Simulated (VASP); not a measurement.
# SrC2 (R-3m) in VASP: further runs, part 2 of 2

VASP 6.6.1. The steps go on from the part before.

## Step 4: Single point, PBEsol (strain +0.0875 x Voigt [1, 1, 0, 0, 0, 0])

INCAR reads:

```
ALGO     = Normal         # electronic algorithm
EDIFF    = 1E-6           # SCF threshold, eV
ENCUT    = 910            # plane-wave cutoff, eV
GGA      = PS             # functional
GGA_COMPAT= F            
ISIF     = 2              # what is computed and relaxed
ISMEAR   = 0              # smearing method
LASPH    = T              # aspherical terms in the spheres
LCHARG   = F              # write CHGCAR
LREAL    = F              # projectors in reciprocal space
LWAVE    = F              # write WAVECAR
NBANDS   = 16             # bands
NELM     = 120            # most SCF steps
PREC     = Accurate       # precision mode
SIGMA    = 0.05           # smearing width, eV
```

KPOINTS reads:

```
k-points
0
Gamma
  9 9 9
```

POSCAR reads:

```
SrC2
1.0
    2.7375915899      1.5805492414      2.3066623887
   -2.7375915899      1.5805492414      2.3066623887
    0.0000000000     -3.1610984827      2.3066623887
Sr C
1 2
Direct
    0.0000000000      0.0000000000      0.0000000000
    0.5915580000      0.5915580000      0.5915580000
    0.4084420000      0.4084420000      0.4084420000
```

Potentials or basis: VASP PAW PBE potentials, release 64 (Sr_sv, C_h).

Launch:

```sh
$ cat potpaw_PBE.64/Sr_sv/POTCAR potpaw_PBE.64/C_h/POTCAR > POTCAR
$ mpirun -np 1 vasp_std > vasp.out
```

OUTCAR:

```text
EDIFF = 1E-6
   ENCUT = 910
   GGA = PS
   ISIF = 2
   ISMEAR = 0
   LASPH = T
   LREAL = F
   NELM = 120
   PREC = Accurate

 ion  position               nearest neighbor table
   1  0.000  0.000  0.000-   2 2.83   3 2.83   2 3.20   2 3.20   3 3.20   3 3.20   2 3.20   3 3.20

   2  0.592  0.592  0.592-   3 1.27   1 2.83   1 3.20   1 3.20   1 3.20
   3  0.408  0.408  0.408-   2 1.27   1 2.83   1 3.20   1 3.20   1 3.20

  LATTYP: Found a trigonal (rhomboedric) cell.
 ALAT       =     3.9132128735
 COS(alpha) =     0.0211855671

  Lattice vectors:

 A1 = (   2.7375915899,   1.5805492414,   2.3066623887)
 A2 = (  -2.7375915899,   1.5805492414,   2.3066623887)
 A3 = (   0.0000000000,  -3.1610984827,   2.3066623887)

Analysis of symmetry for initial positions (statically):
=====================================================================
 Subroutine PRICEL returns:
 Original cell was already a primitive cell.

 Routine SETGRP: Setting up the symmetry group for a
 trigonal (rhombohedral) supercell.

 Subroutine GETGRP returns: Found 12 space group operations
 (whereof 12 operations were pure point group operations)
 out of a pool of 12 trial point group operations.

The static configuration has the point symmetry D_3d.

Analysis of symmetry for dynamics (positions and initial velocities):
=====================================================================
 Subroutine PRICEL returns:
 Original cell was already a primitive cell.

 Routine SETGRP: Setting up the symmetry group for a
 trigonal (rhombohedral) supercell.

 Subroutine GETGRP returns: Found 12 space group operations
 (whereof 12 operations were pure point group operations)
 out of a pool of 12 trial point group operations.

The dynamic configuration has the point symmetry D_3d.

 Subroutine INISYM returns: Found 12 space group operations
 (whereof 12 operations are pure point group operations),
 and found     1 'primitive' translations
[... 110 lines left out ...]
   EMIN   =  10.00;   EMAX   =-10.00  energy-range for DOS
   EFERMI =   0.00;   METHOD = LEGACY
   ISMEAR =     0;   SIGMA  =   0.05  broadening in eV -4-tet -1-fermi 0-gaus
   EFERMI_NEDOS =   21; number of points for ismear=-14 and -15
   IALGO  =     38    algorithm
   IMIX   =      4    mixing-type and parameters
     AMIX     =   0.40;   BMIX     =  1.00
     AMIX_MAG =   1.60;   BMIX_MAG =  1.00
  volume/ion in A,a.u.               =      19.96       134.71
  Fermi-wavevector in a.u.,A,eV,Ry     =   1.096634  2.072338 16.362447  1.202606
  Thomas-Fermi vector in A             =   2.232979
   LORBIT       =      0    0 simple, 1 ext, 2 COOP (PROOUT), +10 PAW based schemes
   GGA     = PS    functional components
   LHFCALC =     F    Hartree Fock is set to
   AEXX    =    0.0000 exact exchange contribution
   IVDW    =     0    specifies the selected vdW correction
   LEPSILON=     F    determine dielectric tensor
   LRPA    =     F    only Hartree local field effects (RPA)
 non-spin polarized calculation
 Gauss-broadening in eV      SIGMA  =   0.05
  energy-cutoff  :      910.00
  volume of cell :       59.88
 maximum number of plane-waves:      3791
   NGX = 19   NGY = 19   NGZ = 19

 number of electron      18.0000000 magnetization

 Free energy of the ion-electron system (eV)
  ---------------------------------------------------
  ext. energy  EPLUGINS =         0.00000000
  ---------------------------------------------------
  free energy    TOTEN  =       -20.19486082 eV

  energy without entropy =      -20.19486082  energy(sigma->0) =      -20.19486082

 E-fermi :   1.4101     XC(G=0):  -9.0686

 val. band max:        1.0820398174   @ k =  -0.3333   0.4444   0.3333
 cond. band min:       3.1760579163   @ k =   0.0000   0.0000   0.0000
 fundamental gap:      2.0940180989
 Fermi energy:         1.4100597063

 k-point     1 :       0.0000    0.0000    0.0000
  band No.  band energies     occupation
      1     -33.2066      2.00000
      2     -15.1362      2.00000
      3     -15.1362      2.00000
      4     -15.0134      2.00000
      5     -11.1693      2.00000
      6      -1.3700      2.00000
[... 433 lines left out ...]
      3     -15.2969      2.00000
      4     -15.0318      2.00000
      5     -10.8723      2.00000
      6      -2.4654      2.00000
[... 8 lines left out ...]
     15       9.5858      0.00000
     16       9.7994      0.00000

 [... further k-points ...]
[... 5 lines left out ...]
  --------------------------------------------------------------------------------------
  -------------------------------------------------------------------------------------
  Total       -2.7219334     -2.7219334     -2.1489616      0.0000000     -0.0000000      0.0000000
  in kB      -72.8242646    -72.8242646    -57.4946275      0.0000000     -0.0000000      0.0000000
  external PRESSURE =     -67.7143856 kB  Pullay stress =       0.0000000 kB

 VOLUME and BASIS-vectors are now :
 -----------------------------------------------------------------------------
  energy-cutoff  :      910.00
  volume of cell :       59.88
      direct lattice vectors                 reciprocal lattice vectors
     2.737591590  1.580549241  2.306662389     0.182642291  0.105448576  0.144508939
    -2.737591590  1.580549241  2.306662389    -0.182642291  0.105448576  0.144508939
     0.000000000 -3.161098483  2.306662389     0.000000000 -0.210897152  0.144508939

 POSITION                                       TOTAL-FORCE (eV/Angst)
 -----------------------------------------------------------------------------------
      0.00000      0.00000      0.00000         0.000000      0.000000      0.000000
      0.00000      0.00000      4.09357         0.000000      0.000000      0.241076
      0.00000      0.00000      2.82641         0.000000     -0.000000     -0.241076
 -----------------------------------------------------------------------------------
    total drift:                               -0.000000      0.000000      0.000000

  FREE ENERGIE OF THE ION-ELECTRON SYSTEM (eV)
  ---------------------------------------------------
  free  energy   TOTEN  =       -20.1948608229 eV

  energy  without entropy=      -20.1948608229  energy(sigma->0) =      -20.19486082
```

stdout:

```text
POSCAR found type information on POSCAR SrC
 POSCAR found :  2 types and       3 ions
 scaLAPACK will be used
 -----------------------------------------------------------------------------
|                                                                             |
|                                                                             |
|     You enforced a specific xc type in the INCAR file but a different       |
|     I HOPE YOU KNOW WHAT YOU ARE DOING!                                     |
|                                                                             |
 -----------------------------------------------------------------------------

 LDA part: xc-table for (Slater+PW92), standard interpolation
 POSCAR, INCAR and KPOINTS ok, starting setup
 FFT: planning ... GRIDC
 FFT: planning ... GRID_SOFT
 FFT: planning ... GRID
 WAVECAR not read
 entering main loop
```

Run time: 92 s. Hardware: 1 thread of Intel Xeon Platinum 8488C (Sapphire Rapids), shared host; peak memory 0.36 GiB.

Results:

| Item | Value |
| --- | --- |
| Free energy | -20.1949 eV |
| Pressure | -6.8 GPa |
| Largest force | 0.241 eV/Å |
| Band gap on the k mesh | 2.09 eV (least direct gap 2.77 eV) |

Forces on the atoms (eV/Å):
```
Sr   0.000  0.000  0.000
C    0.000  0.000  0.241
C    0.000  0.000 -0.241
```

Stress tensor (GPa, compression positive):
```
-7.28  0.00  0.00
 0.00 -7.28  0.00
 0.00  0.00 -5.75
```

Caveat: the cell differs from its parent crystal (strain +0.0875 x Voigt [1, 1, 0, 0, 0, 0]); the cutoff is under 1.25 times the usual one of these potentials, so pressure, stress and relaxed cells hold a basis-set (Pulay) error; the cell stands under tension; the PAW data sets were made with another functional, which shifts forces and pressure a little; an odd mesh through Γ misses points on the zone boundary, where band edges can lie.

## Step 5: Summary

```csv
cell,gap on the mesh (eV),pressure (GPa),largest force (eV/Å)
"a = 3.654 Å, angles 84.4°, 3 atoms",1.53,-0.5,0.13
"a = 3.598 Å, angles 83.3°, 3 atoms",1.37,2.4,0.25
"a = 3.913 Å, angles 88.8°, 3 atoms",2.09,-6.8,0.24
```

Alike in all rows: task single point; level PBEsol; potentials or basis VASP PAW PBE potentials, release 64 (Sr_sv, C_h); no spin polarisation; k mesh 9 × 9 × 9; cutoff (eV) 910; smearing gaussian 0.05 eV.

Caveats: the cutoff is under 1.25 times the usual one of these potentials, so pressure, stress and relaxed cells hold a basis-set (Pulay) error; the PAW data sets were made with another functional, which shifts forces and pressure a little; an odd mesh through Γ misses points on the zone boundary, where band edges can lie; the cell stands under tension (at least some runs).

Total energies depend on the potentials used, so only differences within one code and one set of settings carry meaning.
